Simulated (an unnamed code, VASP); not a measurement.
# SnS2 (Berndtite-2T) in two plane-wave programs

Wanted: the spread between two codes on one cell, functional and k mesh. The structure shown comes from an earlier run, which isn't shown and may have moved the atoms alone.

Method: plane waves, with VASP 6.6.1 beside it; PBEsol, in the unnamed code.

### 1. The structure

Symmetry: P-3m1, No. 164, trigonal system. Conventional cell: a = 3.651 Å, b = 3.651 Å, c = 6.069 Å, α = 90.00°, β = 90.00°, γ = 120.00°. Nearest to Sn lie 6 S at 2.57 Å. Nearest to S lie 3 Sn at 2.57 Å. Farther neighbours and most contacts between anions are not listed.

### 2. The unnamed code: elastic constants, PBEsol

The unnamed code runs on its default PAW (the set named soft_2) files.

Elastic constants are differences of stresses under small strains, so they test the stress and the mesh.

The input, input.yaml:

```yaml
crystal:
  lattice:
    - [3.6506359883, 0.0, 0.0]
    - [-1.8253179942, 3.1615435058, 0.0]
    - [0.0, 0.0, 6.0694260042]
  atoms:
    - { symbol: Sn, position: [0.0, 0.0, 0.0] }
    - { symbol: S, position: [0.3333333333, 0.6666666667, 0.2428312517] }
    - { symbol: S, position: [0.6666666667, 0.3333333333, 0.7571687483] }
kpoints:
  mp_grid: { grid: [9, 9, 4] }
hamiltonian:
  xc: pbesol
scf:
  occupations: { method: gaussian, width: 0.02 }
output:
  forces: true
  stress: true
  eigenvalues: true
basis:
  ecutwfc: 590.0
elastic:
  mode: relaxed_ion
  stencil: two_point
```

Run with:

```
> dft run input.yaml --threads 4 --pin off --max-ram 8192MiB --backend cpu --events-out ev --progress --plain --runs-dir out
```

Numbers of over 12 decimals in the logs are rounded to 6 here.

Output:

```text
Engine: dft, aarch64-unknown-linux-gnu
Pseudopotentials: kind: paw
Pseudopotential: Sn, paw, valence charge 14, recommended cutoff 420 eV (normal), Sn.paw
Pseudopotential: S, paw, valence charge 6, recommended cutoff 420 eV (normal), S.paw
Functional definition: PBEsol
  exchange = pbesol_x
  correlation = pbesol_c
Crystal: 3 atoms, lattice volume = 70.051 Å³
Basis set: ecut = 590 eV, 2263 PW (Γ), exchange–correlation on 60×60×100 points (8 copies of the dense FFT grid, shifted against one another)
Bands: 17, of which v1, the nominal top of the filled ones, is band 13 counted from 1 (12 counted from 0)
Symmetry: 12 space group operations
Space group: P-3m1 (ITA 164), of the structure as read, at distance tolerance 4.1e-5 Å
k-points: 43 of 324
Non-local potential: Sn, projectors of the file, l = 0: 2, l = 1: 2, l = 2: 2, l = 3: 2
Non-local potential: S, projectors of the file, l = 0: 2, l = 1: 2, l = 2: 2
PAW form: soft (Blöchl's): semilocal exchange-correlation on the pseudo side does not see the compensation charge
PAW frozen core: Sn, regenerated for the run's functional, and the local potential with it (the file was generated under x = pbe(κ = 0.804, μ = 0.219515), c = pbe(β = 0.066725))
PAW frozen core: S, regenerated for the run's functional, and the local potential with it (the file was generated under x = pbe(κ = 0.804, μ = 0.219515), c = pbe(β = 0.066725))
PAW one-centre angular grid: Sn, 590 points (default); XC on 64 Gauss nodes
PAW one-centre angular grid: S, 110 points (default); XC on 64 Gauss nodes
Initial density: superposition of atomic densities (neutral atoms: chi_scale 0, normalization atom), corrected by the library's trained network
Initial wavefunctions: pseudopotential atomic-orbital guess
Functional: x = pbesol(κ = 0.804, μ = 0.123457), c = pbesol(β = 0.046)
SCF iter   1: F=—  HF=-7720.844143 eV  |F-HF|=—  |Δ(HF+E_count)|=         —  Δρ=4.71e-3  dr2=2.43e-2  ethr=1.77e-3  ⟨swp⟩=6.5  Hψ=4386  notcnv=0
preconditioner: auto → Resta (q_TF=auto, 2.313 Å⁻¹)  ε∞=3.0  [insulator: Δε(μ)=1.429 eV  Ē_g=15.959 eV  σ=0.020 eV  W_gap=1.00  n_scr=22 (ndim 8)  ℏωp=22.6 eV  f_vac=0.034  D(μ)=0.00/eV (n_scr^D=0)  ε∞_Penn≈3.0]
SCF iter   2: F=—  HF=-7720.836494 eV  |F-HF|=—  |Δ(HF+E_count)|=   7.65e-3  Δρ=1.76e-3  dr2=2.42e-3  ethr=9.36e-5  ⟨swp⟩=3.0  Hψ=1496  notcnv=0
SCF iter   3: F=—  HF=-7720.835953 eV  |F-HF|=—  |Δ(HF+E_count)|=   5.40e-4  Δρ=4.74e-4  dr2=1.37e-4  ethr=9.29e-6  ⟨swp⟩=2.0  Hψ=1462  notcnv=0
SCF iter   4: F=—  HF=-7720.835983 eV  |F-HF|=—  |Δ(HF+E_count)|=   2.99e-5  Δρ=1.84e-4  dr2=2.31e-5  ethr=5.27e-7  ⟨swp⟩=2.0  Hψ=1291  notcnv=0
SCF iter   5: F=—  HF=-7720.835999 eV  |F-HF|=—  |Δ(HF+E_count)|=   1.60e-5  Δρ=2.77e-5  dr2=5.47e-7  ethr=8.90e-8  ⟨swp⟩=2.0  Hψ=956  notcnv=0
SCF iter   6: F=—  HF=-7720.836000 eV  |F-HF|=—  |Δ(HF+E_count)|=   1.07e-6  Δρ=5.66e-6  dr2=2.70e-8  ethr=2.10e-9  ⟨swp⟩=2.0  Hψ=1277  notcnv=0
SCF iter   7: F=—  HF=-7720.836000 eV  |F-HF|=—  |Δ(HF+E_count)|=   7.82e-8  Δρ=9.91e-7  dr2=1.00e-9  ethr=1.04e-10  ⟨swp⟩=3.0  Hψ=1286  notcnv=0
SCF iter   8: F=—  HF=-7720.836000 eV  |F-HF|=—  |Δ(HF+E_count)|=   3.33e-9  Δρ=2.14e-7  dr2=4.58e-11  ethr=3.85e-12  ⟨swp⟩=2.0  Hψ=1052  notcnv=0
SCF iter   9: F=—  HF=-7720.836000 eV  |F-HF|=—  |Δ(HF+E_count)|=  6.46e-11  Δρ=5.77e-8  dr2=3.61e-12  ethr=1.76e-13 (applied; sched 1.00e-12)  ⟨swp⟩=2.2  Hψ=1235  notcnv=0
SCF iter  10: F=-7720.836000 eV  HF=-7720.836000 eV  |F-HF|=1.82e-12  |Δ(HF+E_count)|=  9.09e-13  Δρ=8.66e-9  dr2=6.58e-14  ethr=1.00e-12  ⟨swp⟩=3.9  Hψ=3269  notcnv=0
SCF 1 converged in 10 iterations: F = -7720.836000 eV  dr2 = 6.58e-14
  greatest PAW one-centre occupation: 0.994 electrons in one spin orbital (limit 2), on the Sn atom at site 0 (counted from 0), in its partial waves of l = 2
relax step   1: F+E_penalty+E_count = -7720.83600011 eV  Δ(F+E_penalty+E_count) = +0.000e0 eV  max|allowed force component| = 6.535e-4 eV/Å  Δτ_max = 0.0000 Å  (10 SCF iters, accepted)
[...]
relax step   1: F+E_penalty+E_count = -7720.83596207 eV  Δ(F+E_penalty+E_count) = +0.000e0 eV  max|allowed force component| = 1.254e-2 eV/Å  Δτ_max = 0.0000 Å  (9 SCF iters, accepted)
[...]
relax step   2: F+E_penalty+E_count = -7720.83599545 eV  Δ(F+E_penalty+E_count) = -3.338e-5 eV  max|allowed force component| = 1.669e-4 eV/Å  Δτ_max = 0.0027 Å  (8 SCF iters, accepted)
[...]
relax step   3: F+E_penalty+E_count = -7720.83599545 eV  Δ(F+E_penalty+E_count) = -2.715e-9 eV  max|allowed force component| = 3.300e-7 eV/Å  Δτ_max = 0.0000 Å  (6 SCF iters, accepted)
iter 1 solved again at ethr=1.00e-12 eV; its pass at ethr=3.10e-3 eV (dr2=1.80e-11 eV) is discarded
SCF iter   1: F=—  HF=-7720.835995 eV  |F-HF|=—  |Δ(HF+E_count)|=         —  Δρ=2.67e-7  dr2=2.05e-11  ethr=1.00e-12  ⟨swp⟩=2.2  Hψ=9628  notcnv=0
SCF iter   2: F=—  HF=-7720.835995 eV  |F-HF|=—  |Δ(HF+E_count)|=   1.90e-8  Δρ=1.34e-7  dr2=6.73e-12  ethr=7.89e-14 (applied; sched 1.00e-12)  ⟨swp⟩=3.0  Hψ=3545  notcnv=0
SCF iter   3: F=—  HF=-7720.835995 eV  |F-HF|=—  |Δ(HF+E_count)|=  9.09e-13  Δρ=8.89e-8  dr2=2.52e-12  ethr=2.59e-14 (applied; sched 1.00e-12)  ⟨swp⟩=1.0  Hψ=1615  notcnv=0
SCF iter   4: F=—  HF=-7720.835995 eV  |F-HF|=—  |Δ(HF+E_count)|=  2.73e-12  Δρ=5.42e-8  dr2=8.35e-13  ethr=9.68e-15 (applied; sched 1.00e-12)  ⟨swp⟩=1.0  Hψ=1615  notcnv=0
SCF iter   5: F=—  HF=-7720.835995 eV  |F-HF|=—  |Δ(HF+E_count)|=  2.73e-12  Δρ=3.19e-8  dr2=2.77e-13  ethr=3.21e-15 (applied; sched 1.00e-12)  ⟨swp⟩=1.0  Hψ=1615  notcnv=0
SCF iter   6: F=-7720.835995 eV  HF=-7720.835995 eV  |F-HF|=1.82e-12  |Δ(HF+E_count)|=  2.73e-12  Δρ=1.30e-8  dr2=4.78e-14  ethr=1.00e-12  ⟨swp⟩=4.3  Hψ=4905  notcnv=0
SCF 29 converged in 6 iterations: F = -7720.835995 eV  dr2 = 4.78e-14
SCF converged after 9 iterations
Free energy (F): -7720.836000 eV
Harris-Foulkes:  -7720.836000 eV  (|F-HF|=2.73e-12)
Internal energy: -7720.836000 eV  (E = F + TS)
E sigma→0 (E₀):  -7720.836000 eV
Fermi energy:    6.657823 eV
--- Per-component energies (eV) ---
  E_band       = -130.786752
  E_kinetic    = 400.513635
  E_local      = -1683.655216  (includes V_loc(G=0)·N_el)
  E_nonlocal   = 29.093999
  E_hartree    = 883.393052
  E_xc         = -569.346991
  E_vxc        = -269.362268  (∫ρ·V_xc dr)
  E_paw        = -5239.561519  (= ΣΔE_a)
  E_vpaw       = -374.163004  (= ΣTr[D̂ρ^β])
  E_aug_tail   = 0.000002  (compensation charges beyond the density's cutoff)
  E_ewald      = -1541.681701
  E_core_change = 0.408738  (= ΣΔE_core)
  E_smearing   = -0.000000  (= −TS)
  E_closure    = -0.000000  (closes the sum)
  Σ components = -7720.836000   (vs F -7720.836000, Δ=0.00e0)
--- Forces (eV/Å), atoms counted from 1 ---
  atom   1  Sn     0.00000000     0.00000000     0.00000000
  atom   2  S     -0.00000000     0.00000000    -0.00000007
  atom   3  S      0.00000000    -0.00000000     0.00000007
  max |Σ_I F_I| component: 9.25e-18 eV/Å
--- Stress (GPa, compression-positive) ---
        0.005686      -0.000000      -0.000000
        0.000000       0.005686       0.000000
       -0.000000       0.000000       0.003680
  P = ⅓ Tr σ = 0.0050 GPa (0.050 kbar)
--- Band table (eV; the first three rows and the last of 43) ---
  k-point 0: bands = [... 9 lower, 5.3976, 5.7147, 5.7147, 5.8790, 7.8856, 9.5717, 11.3524, 11.3524]
  k-point 1: bands = [... 9 lower, 5.3642, 5.3642, 5.7659, 5.7659, 8.5178, 9.6013, 11.2557, 11.2557]
  k-point 2: bands = [... 9 lower, 5.3377, 5.3377, 5.8104, 5.8104, 8.9574, 9.6238, 11.1635, 11.1635]
  k-point 42: bands = [... 9 lower, 2.0119, 2.4874, 5.5869, 5.5869, 8.9383, 11.3319, 11.3319, 13.0768]
--- Elastic constants: 3 strain directions × 2 members + reference (group order 12) ---
  dense FFT box of the reference and of every strained cell: 30×30×50
  strains applied: 11, 33, 23; error gains: componentwise 1.00 (the most a stress slope's error grows in a printed constant), spectral 1.41 (1 for all six strains in a standard setting)
  reference relaxed by the batch: 3 steps; max|allowed force component| 6.53e-4 eV/Å at the deck's positions, 2.35e-8 at the last accepted step, 6.59e-8 by the solve of record
  largest displacement 6.0e-5 Å; the constants are those of the deck's cell at these positions:
  atoms:
    - { symbol: Sn, position: [0, 0, 0.0] }
    - { symbol: S, position: [0.333333, 0.666667, 0.242841] }
    - { symbol: S, position: [0.666667, 0.333333, 0.757159] }
  C = ∂σ_k/∂η_j (tension-positive GPa; Voigt order 11 22 33 23 13 12):
       121.756     30.838      5.868     -0.211      0.000     -0.000
        30.838    121.756      5.868      0.211     -0.000      0.000
         5.864      5.864     11.122      0.000     -0.000      0.000
        -0.211      0.211      0.000      5.293     -0.000     -0.000
         0.000     -0.000     -0.000     -0.000      5.293     -0.211
         0.000     -0.000     -0.000     -0.000     -0.211     45.459
  reference stress σ⁰ (GPa):     -0.006     -0.006     -0.004     -0.000      0.000      0.000
  C* (energy form; C + prestress term) asymmetry max|C*_kj − C*_jk| = 1.934e-3 GPa — a small one proves nothing (zero by symmetry where the batch's group is 432, −43m or m−3m); a large one is finite-difference/SCF noise where every solve meets its electron count
  moduli (Voigt/Reuss/Hill, GPa): K = 37.75/10.76/24.25   G = 25.35/8.91/17.13   E = 41.60   ν = 0.214
  mechanically stable: yes (min eigenvalue of sym C = 5.29 GPa)
  strain η (Voigt 11):  stress-route row diagonal C_11 = 121.76 GPa, energy-path curvature d²(F+E_count+ΔE)/dδ²/Ω₀ = 121.76 GPa
         δ    σ_11 (GPa)             F (eV)   n_scf  n_hpsi   n_pw
    -2.000e-3      -0.2511       -7720.8358880       6   25131   2290   relax 4 steps, max|allowed force component| 8.91e-6 eV/Å
     2.000e-3       0.2359       -7720.8358988       6   24610   2304   relax 3 steps, max|allowed force component| 1.41e-7 eV/Å
  strain η (Voigt 33):  stress-route row diagonal C_33 = 11.12 GPa, energy-path curvature d²(F+E_count+ΔE)/dδ²/Ω₀ = 11.12 GPa
         δ    σ_33 (GPa)             F (eV)   n_scf  n_hpsi   n_pw
    -2.000e-3      -0.0264       -7720.8359871       6   11101   2288   relax 3 steps, max|allowed force component| 1.36e-7 eV/Å
     2.000e-3       0.0181       -7720.8359940       6   11106   2304   relax 3 steps, max|allowed force component| 1.80e-7 eV/Å
  strain η (Voigt 23):  stress-route row diagonal C_44 = 5.29 GPa, energy-path curvature d²(F+E_count+ΔE)/dδ²/Ω₀ = 5.30 GPa
         δ    σ_23 (GPa)             F (eV)   n_scf  n_hpsi   n_pw
    -2.000e-3      -0.0107       -7720.8359954       7   26191   2293   relax 3 steps, max|allowed force component| 3.06e-5 eV/Å
     2.000e-3       0.0105       -7720.8359955       6   24811   2293   relax 3 steps, max|allowed force component| 3.30e-7 eV/Å
```

Run time: 48 s. Hardware: 4 threads of Arm Neoverse V2, shared host; peak memory 0.53 GiB.

The column dr2 measures how far the density is from self-consistency, as an energy; F and HF (Harris–Foulkes) agree once it is small.

(Part 1 of 2 ends here.)

[Lines on the potential files, build, host, timing and source positions are cut from VASP's logs without a mark.]

[Logs are printed without paths, hosts, clocks, repeated set-up lines and the standing remarks that a program may print on its own settings, such as how far it seeks lower states.]

[Hosts, paths, dates, database ids (printed as entryN), source tags and the programs' standing remarks are cut or masked in the printed files.]

[VASP runs that did not converge can be left out without a line of their own.]
